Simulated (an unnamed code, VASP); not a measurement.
# Cross-check of MgCr2O4 between VASP and the unnamed code

One calculation is typed for both programs; each brings its own data sets and cutoff. How far apart do they land? The cell is taken from a series of VASP runs on this material, whose earlier steps may have relaxed, scaled or displaced it; both programs get it as it stands.

Main program and level: unnamed code; plane waves, with VASP 6.6.1 beside it; single point at PBE, DFT+U.

In doubt: warnings of the run leave room for a lower electronic state, so energies may not be the lowest and differences between runs may mislead.

## (1) The starting structure

It takes space group I4_1/amd (No. 141, tetragonal). Conventional cell: a = 5.892 Å, b = 5.892 Å, c = 8.317 Å, α = 90.00°, β = 90.00°, γ = 90.00°. Nearest to Mg lie 4 O at 1.93 Å. Nearest to Cr lie 6 O at 2.01 Å. O has 1 Mg at 1.93 Å and 3 Cr at 2.01 Å nearest. Farther neighbours and most contacts between anions are not listed.

## (2) the unnamed code: single point, PBE, DFT+U

The unnamed code runs on its default PAW (the set named soft_2) files.

With cell and atoms fixed, the geometry can't cause a difference; cores, projectors, grids and the points listed under the comparison can.

The input, input.yaml:

```yaml
crystal:
  lattice:
    - [-2.945995, 2.945995, 4.158385]
    - [2.945995, -2.945995, 4.158385]
    - [2.945995, 2.945995, -4.158385]
  atoms:
    - { symbol: Mg, position: [0.75, 0.25, 0.5] }
    - { symbol: Mg, position: [0.0, 0.0, 0.0] }
    - { symbol: Cr, position: [0.375, 0.625, 0.75], spin: 3.0 }
    - { symbol: Cr, position: [0.375, 0.125, 0.75], spin: 3.0 }
    - { symbol: Cr, position: [0.875, 0.625, 0.25], spin: 3.0 }
    - { symbol: Cr, position: [0.375, 0.625, 0.25], spin: -3.0 }
    - { symbol: O, position: [0.1348, 0.8665, 0.2683] }
    - { symbol: O, position: [0.6165, 0.8482, 0.2317] }
    - { symbol: O, position: [0.5982, 0.8665, 0.7317] }
    - { symbol: O, position: [0.6165, 0.3848, 0.7683] }
    - { symbol: O, position: [0.6152, 0.3835, 0.2317] }
    - { symbol: O, position: [0.1335, 0.8652, 0.7317] }
    - { symbol: O, position: [0.1518, 0.3835, 0.7683] }
    - { symbol: O, position: [0.1335, 0.4018, 0.2683] }
hamiltonian:
  xc: pbe
  pseudopotentials: { kind: paw }
  hubbard: { sites: [{ species: Cr, l: d, u_eff: 3.5 }] }
magnetization:
  spin_polarized: true
kpoints:
  mp_grid: { grid: [8, 8, 8] }
scf:
  occupations: { method: fermi_dirac, width: 0.1 }
  n_extra_bands: 15
output:
  forces: true
  stress: true
  eigenvalues: true
  write_density: true
  write_potential: true
  elf: true
  volumetric_format: npy
```

On the command line:

```
$ dft run input.yaml --threads 4 --pin off --max-ram 9216MiB --backend cpu --events-out ev --progress --plain --runs-dir out
```

Numbers of over 12 decimals in the logs are rounded to 6 here.

The program printed:

```text
Warning: the band count 77 (scf.n_extra_bands) hosts the net moment |M| = 6.0000 μB (N_el = 124) but caps the reachable moment at 2·n_bands − N_el = 30.0000 μB, below the 82 bands that the automatic rule leaves for it — a moment growing past the seed, or the majority channel's smearing tail, pins there with fewer empty majority states than that count leaves; raise or omit scf.n_extra_bands unless the cap is intended
Mg: projections on atomic orbitals take those of the free atom [He] 2s2 2p6 3s2, of charge +0.00 (hamiltonian.pseudopotentials.projection_atoms); the dataset's partial waves leave at most 2.0e-8 of an orbital's norm unspanned inside its sphere
Cr: projections on atomic orbitals take those of the free atom [Ne] 3s2 3p6 3d5 4s1, of charge +0.00 (hamiltonian.pseudopotentials.projection_atoms); the dataset's partial waves leave at most 7.0e-7 of an orbital's norm unspanned inside its sphere
O: projections on atomic orbitals take those of the free atom [He] 2s2 2p4, of charge +0.00 (hamiltonian.pseudopotentials.projection_atoms); the dataset's partial waves leave at most 1.9e-8 of an orbital's norm unspanned inside its sphere
scf.n_extra_bands = 15 over 62 filled bands (N_el = 124.0): the run solves 77 bands
Engine: dft, aarch64-unknown-linux-gnu
Pseudopotentials: kind: paw
Pseudopotential: Mg, paw, valence charge 10, recommended cutoff 420 eV (normal), Mg.paw
Pseudopotential: Cr, paw, valence charge 14, recommended cutoff 420 eV (normal), Cr.paw
Pseudopotential: O, paw, valence charge 6, recommended cutoff 420 eV (normal), O.paw
Functional definition: PBE
  parameter kappa = 0.804
  parameter beta = 0.066725
  exchange = pbe_x(kappa = kappa, mu = beta*pi^2/3)
  correlation = pbe_c(beta = beta)
Crystal: 14 atoms, lattice volume = 144.361 Å³
Basis set: ecut = 420 eV, 2741 PW (Γ), exchange–correlation on 80×80×80 points (8 copies of the dense FFT grid, shifted against one another)
Bands: 77, of which v1, the nominal top of the filled ones, is band 62 counted from 1 (61 counted from 0)
Symmetry: 4 space group operations
Space group: C2/m (ITA 12), of the structure as read, at distance tolerance 5.2e-5 Å
Magnetic group: BNS 12.58 (UNI 65), of the structure as read, at distance tolerance 5.2e-5 Å
k-points: 150 of 512
Non-local potential: Mg, projectors of the file, l = 0: 3, l = 1: 2, l = 2: 1
Non-local potential: Cr, projectors of the file, l = 0: 3, l = 1: 2, l = 2: 3, l = 3: 1
Non-local potential: O, projectors of the file, l = 0: 2, l = 1: 2, l = 2: 1
PAW form: soft (Blöchl's): semilocal exchange-correlation on the pseudo side does not see the compensation charge
PAW one-centre angular grid: Mg, 110 points (default); XC on 64 Gauss nodes
PAW one-centre angular grid: Cr, 590 points (default); XC on 64 Gauss nodes
PAW one-centre angular grid: O, 110 points (default); XC on 64 Gauss nodes
Initial density: superposition of atomic densities (chi_scale 0.1, normalization cell, long waves kept (reshape's long-wave potential 0.02 eV rms))
Starting moments: Σ|m| = 12 μB on 4 of 14 sites
Initial wavefunctions: pseudopotential atomic-orbital guess
Functional: x = pbe(κ = 0.804, μ = 0.219515), c = pbe(β = 0.066725)
SCF iter   1: F=—  HF=-21895.474537 eV  |F-HF|=—  |Δ(HF+E_count)|=         —  Δρ=4.36e-2 (↑4.36e-2 ↓4.13e-2)  dr2=3.87e0  dr2_m=1.08e0  M=6.000 μB ∫|m|=13.497 μB  β_m=1.00  ethr=3.10e-3  ⟨swp⟩=6.1  Hψ=89966  notcnv=0
preconditioner: auto → Resta (q_TF=auto, 2.660 Å⁻¹)  ε∞=7.6  [insulator: Δε(μ)=0.944 eV  Ē_g=10.522 eV  σ=0.100 eV  W_gap=0.98  n_scr=58 (ndim 8)  ℏωp=26.9 eV  f_vac=0.000  D(μ)=0.03/eV (n_scr^D=0)  ε∞_Penn≈7.6]
spin=Collinear: Resta preconditioning applied to the charge; magnetization (m = ρ↑ − ρ↓) channel mixes plain (no charge-response kernel on spin).
SCF iter   2: F=—  HF=-21898.658897 eV  |F-HF|=—  |Δ(HF+E_count)|=    3.18e0  Δρ=2.47e-2 (↑2.47e-2 ↓2.32e-2)  dr2=2.21e0  dr2_m=2.35e-2  M=6.000 μB ∫|m|=13.562 μB  β_m=0.30  ethr=3.10e-3  ⟨swp⟩=2.9  Hψ=45520  notcnv=0  defer=1106
SCF iter   3: F=—  HF=-21899.980769 eV  |F-HF|=—  |Δ(HF+E_count)|=    1.32e0  Δρ=1.27e-2 (↑1.23e-2 ↓1.27e-2)  dr2=5.87e-1  dr2_m=8.41e-3  M=6.000 μB ∫|m|=13.531 μB  β_m=1.00  ethr=1.78e-3  ⟨swp⟩=2.7  Hψ=44892  notcnv=0  defer=1099
SCF iter   4: F=—  HF=-21900.551200 eV  |F-HF|=—  |Δ(HF+E_count)|=   5.70e-1  Δρ=6.91e-3 (↑6.91e-3 ↓6.84e-3)  dr2=1.49e-1  dr2_m=8.76e-3  M=6.000 μB ∫|m|=13.297 μB  β_m=0.30  ethr=4.74e-4  ⟨swp⟩=2.0  Hψ=30109  notcnv=0  defer=1275
SCF iter   5: F=—  HF=-21900.944766 eV  |F-HF|=—  |Δ(HF+E_count)|=   3.94e-1  Δρ=5.97e-3 (↑5.97e-3 ↓4.19e-3)  dr2=6.50e-2  dr2_m=1.51e-2  M=6.000 μB ∫|m|=13.132 μB  β_m=0.30  ethr=1.21e-4  ⟨swp⟩=2.1  Hψ=33718  notcnv=0  defer=1275
SCF iter   6: F=—  HF=-21901.165699 eV  |F-HF|=—  |Δ(HF+E_count)|=   2.21e-1  Δρ=4.57e-3 (↑4.57e-3 ↓3.11e-3)  dr2=2.22e-2  dr2_m=1.30e-2  M=6.000 μB ∫|m|=13.035 μB  β_m=0.30  ethr=5.24e-5  ⟨swp⟩=2.1  Hψ=29922  notcnv=0  defer=1275
SCF iter   7: F=—  HF=-21901.293064 eV  |F-HF|=—  |Δ(HF+E_count)|=   1.27e-1  Δρ=2.99e-3 (↑2.43e-3 ↓2.99e-3)  dr2=2.79e-3  dr2_m=8.81e-3  M=6.000 μB ∫|m|=12.969 μB  β_m=0.30  ethr=1.79e-5  ⟨swp⟩=2.1  Hψ=46328  notcnv=0  defer=1300
[...]
SCF iter  14: F=—  HF=-21901.445424 eV  |F-HF|=—  |Δ(HF+E_count)|=   3.20e-3  Δρ=1.97e-3 (↑1.97e-3 ↓1.06e-3)  dr2=5.31e-3  dr2_m=2.27e-3  M=6.000 μB ∫|m|=12.642 μB  β_m=0.30  ethr=5.76e-7  ⟨swp⟩=1.6  Hψ=24191  notcnv=0  defer=1277
Mixer restart at iter 14: flushing history
spin-set hold released at iteration 14 (site moments contracting): the magnetisation degrees of freedom join the quasi-Newton model from the next iteration; the mixer history was flushed
SCF iter  15: F=—  HF=-21901.446370 eV  |F-HF|=—  |Δ(HF+E_count)|=   9.46e-4  Δρ=1.18e-3 (↑1.18e-3 ↓8.90e-4)  dr2=7.76e-4  dr2_m=1.34e-3  M=6.000 μB ∫|m|=12.628 μB  β_m=0.51  ethr=5.76e-7  ⟨swp⟩=2.0  Hψ=38675  notcnv=0  defer=1275
SCF iter  16: F=—  HF=-21901.448443 eV  |F-HF|=—  |Δ(HF+E_count)|=   2.07e-3  Δρ=7.77e-4 (↑7.77e-4 ↓5.04e-4)  dr2=4.68e-4  dr2_m=4.87e-4  M=6.000 μB ∫|m|=12.589 μB  β_m=0.62  ethr=5.76e-7  ⟨swp⟩=2.0  Hψ=31814  notcnv=0  defer=1276
SCF iter  17: F=—  HF=-21901.449030 eV  |F-HF|=—  |Δ(HF+E_count)|=   5.87e-4  Δρ=1.28e-4 (↑7.03e-5 ↓1.28e-4)  dr2=2.29e-5  dr2_m=8.55e-6  M=6.000 μB ∫|m|=12.552 μB  β_m=0.81  ethr=3.78e-7  ⟨swp⟩=2.3  Hψ=36723  notcnv=0  defer=1280
SCF iter  18: F=—  HF=-21901.449043 eV  |F-HF|=—  |Δ(HF+E_count)|=   1.27e-5  Δρ=3.63e-5 (↑2.33e-5 ↓3.63e-5)  dr2=3.79e-6  dr2_m=2.13e-7  M=6.000 μB ∫|m|=12.550 μB  β_m=0.69  ethr=1.85e-8  ⟨swp⟩=2.0  Hψ=40844  notcnv=0  defer=1296
SCF iter  19: F=—  HF=-21901.449042 eV  |F-HF|=—  |Δ(HF+E_count)|=   7.46e-7  Δρ=1.41e-5 (↑1.41e-5 ↓8.69e-6)  dr2=2.49e-7  dr2_m=9.54e-8  M=6.000 μB ∫|m|=12.549 μB  β_m=0.79  ethr=3.06e-9  ⟨swp⟩=2.0  Hψ=39380  notcnv=0  defer=1295
SCF iter  20: F=-21901.449042 eV  HF=-21901.449042 eV  |F-HF|=3.42e-10  |Δ(HF+E_count)|=   1.11e-7  Δρ=5.99e-6 (↑5.99e-6 ↓2.77e-6)  dr2=4.12e-8  dr2_m=1.68e-8  M=6.000 μB ∫|m|=12.549 μB  ethr=8.06e-11  ⟨swp⟩=13.9  Hψ=140952  notcnv=0
SCF 1 converged in 20 iterations: F = -21901.449042 eV  dr2 = 4.12e-8
  greatest PAW one-centre occupation: 1.000 electrons in one spin orbital (limit 2), on the Mg atom at site 1 (counted from 0), in its partial waves of l = 0
WARN: an SCF from antiferromagnetic starting moments (0.00, 0.00, 3.00, -3.00, 3.00, -3.00, 0.00, 0.00, 0.00, 0.00, 0.00, 0.00, 0.00, 0.00 Bohr magnetons, atom by atom) was not made, by what the run has read of turns of its moments that order reads lower: the deck asks for what bars it, or types moments that do (magnetization.spin_polarized, in the input reference, names some of the keys), or the run goes by scf.lower_state_search: light, the default, which as a rule tries one only behind a close that has lost an order of both signs, or on which an open d or half-filled 4f shell of a PAW file has lost a moment that was set nearer to Hund's than to what is left; [rest of the remark cut]
SCF converged after 20 iterations
Magnetization: 6.0000 μB (65.0000 up, 59.0000 down)
Absolute magnetization: 12.5739 μB (∫|ρ↑−ρ↓|, with the PAW one-centre terms)
Spin contamination: 3.0495 ħ² per cell (⟨S²⟩ above its minimum at these occupations)
Per-site moments (μB) at R_I (Å): [(0.00207694, 0.796855), (0.00207694, 0.796855), (2.484204, 0.828953), (2.484229, 0.828953), (2.484204, 0.828953), (-2.447089, 0.828953), (-0.00924325, 0.796855), (-0.00889524, 0.796855), (-0.00924325, 0.796855), (-0.022272, 0.796855), (-0.00924325, 0.796855), (-0.022272, 0.796855), (-0.00924325, 0.796855), (-0.00889524, 0.796855)]
Free energy (F): -21901.449042 eV
Harris-Foulkes:  -21901.449042 eV  (|F-HF|=3.42e-10)
Internal energy: -21901.449042 eV  (E = F + TS)
E sigma→0 (E₀):  -21901.449042 eV
Entropy (-TS):   -0.000000 eV (-0.000 meV/atom)
Fermi energy:    11.175659 eV
--- Per-component energies (eV) ---
  E_band       = -1595.695104
  E_kinetic    = 2924.336157
  E_local      = -12156.786352  (includes V_loc(G=0)·N_el)
  E_nonlocal   = 896.015263
  E_hartree    = 4794.896714
  E_xc         = -1207.534884
  E_vxc        = -1541.196088  (∫ρ·V_xc dr)
  E_hubbard    = 7.383143  (on-site DFT+U / exact-exchange correction)
  E_vhub       = -15.552876  (the Hubbard potential's part of the band-sum identity)
  E_paw        = -6630.496359  (= ΣΔE_a)
  E_vpaw       = -1292.336834  (= ΣTr[D̂ρ^β])
  E_aug_tail   = 0.020943  (compensation charges beyond the density's cutoff)
  E_ewald      = -10529.283667
  E_smearing   = -0.000000  (= −TS)
  E_closure    = 0.000000  (closes the sum)
  Σ components = -21901.449042   (vs F -21901.449042, Δ=0.00e0)
--- Forces (eV/Å), atoms counted from 1 ---
  atom   1  Mg    -0.01349997     0.00000000     0.00946156
  atom   2  Mg     0.01349997     0.00000000    -0.00946156
  atom   3  Cr    -0.00000000     0.00000000     0.00000000
  atom   4  Cr     0.00000000     0.00000000     0.00000000
  atom   5  Cr     0.00000000    -0.00000000     0.00000000
  atom   6  Cr     0.00000000     0.00000000     0.00000000
  atom   7  O      0.03415497     0.43898096    -0.36002182
  atom   8  O     -0.47230444     0.00000000    -0.31195591
  atom   9  O      0.03415497    -0.43898096    -0.36002182
  atom  10  O      0.57869740     0.00000000    -0.43530876
  atom  11  O     -0.03415497    -0.43898096     0.36002182
  atom  12  O     -0.57869740     0.00000000     0.43530876
  atom  13  O     -0.03415497     0.43898096     0.36002182
  atom  14  O      0.47230444     0.00000000     0.31195591
  max |Σ_I F_I| component: 0.00e0 eV/Å
--- Stress (GPa, compression-positive) ---
        5.985059       0.000000       1.083774
        0.000000       7.491091       0.000000
        1.083777       0.000000       6.526701
  P = ⅓ Tr σ = 6.6676 GPa (66.676 kbar)
--- Band table (eV; the first three rows and the last of 300) ---
  k-point 0 ↑: bands = [... 58 lower, 8.5245, 8.5271, 8.5473, 8.5842, 8.9782, 8.9884, 9.1154, 13.4667, ... 11 higher]
  k-point 1 ↑: bands = [... 58 lower, 8.5667, 8.6320, 8.7030, 8.7163, 9.0069, 9.0304, 9.2064, 13.4041, ... 11 higher]
  k-point 2 ↑: bands = [... 58 lower, 8.6215, 8.7845, 8.8093, 8.9327, 9.0865, 9.1442, 9.4218, 13.0892, ... 11 higher]
  k-point 149 ↓: bands = [... 58 lower, 9.2127, 12.6941, 13.6165, 13.6797, 14.1581, 14.2700, 14.3372, 14.3977, ... 11 higher]
Occupation matrices written to <dir>
```

Run time: 2 min. Hardware: 4 threads of Arm Neoverse V2, shared host; peak memory 2.9 GiB; 7.7 min of CPU time.

The run ends at a pressure of 6.67 GPa, with forces up to 0.72 eV/Å.

(Continued in part 2 of 2.)

[Lines on the potential files, build, host, timing and source positions are cut from VASP's logs without a mark.]

[Logs are printed without paths, hosts, clocks, repeated set-up lines and the standing remarks that a program may print on its own settings, such as how far it seeks lower states.]

[Hosts, paths, dates, database ids (printed as entryN), source tags and the programs' standing remarks are cut or masked in the printed files.]
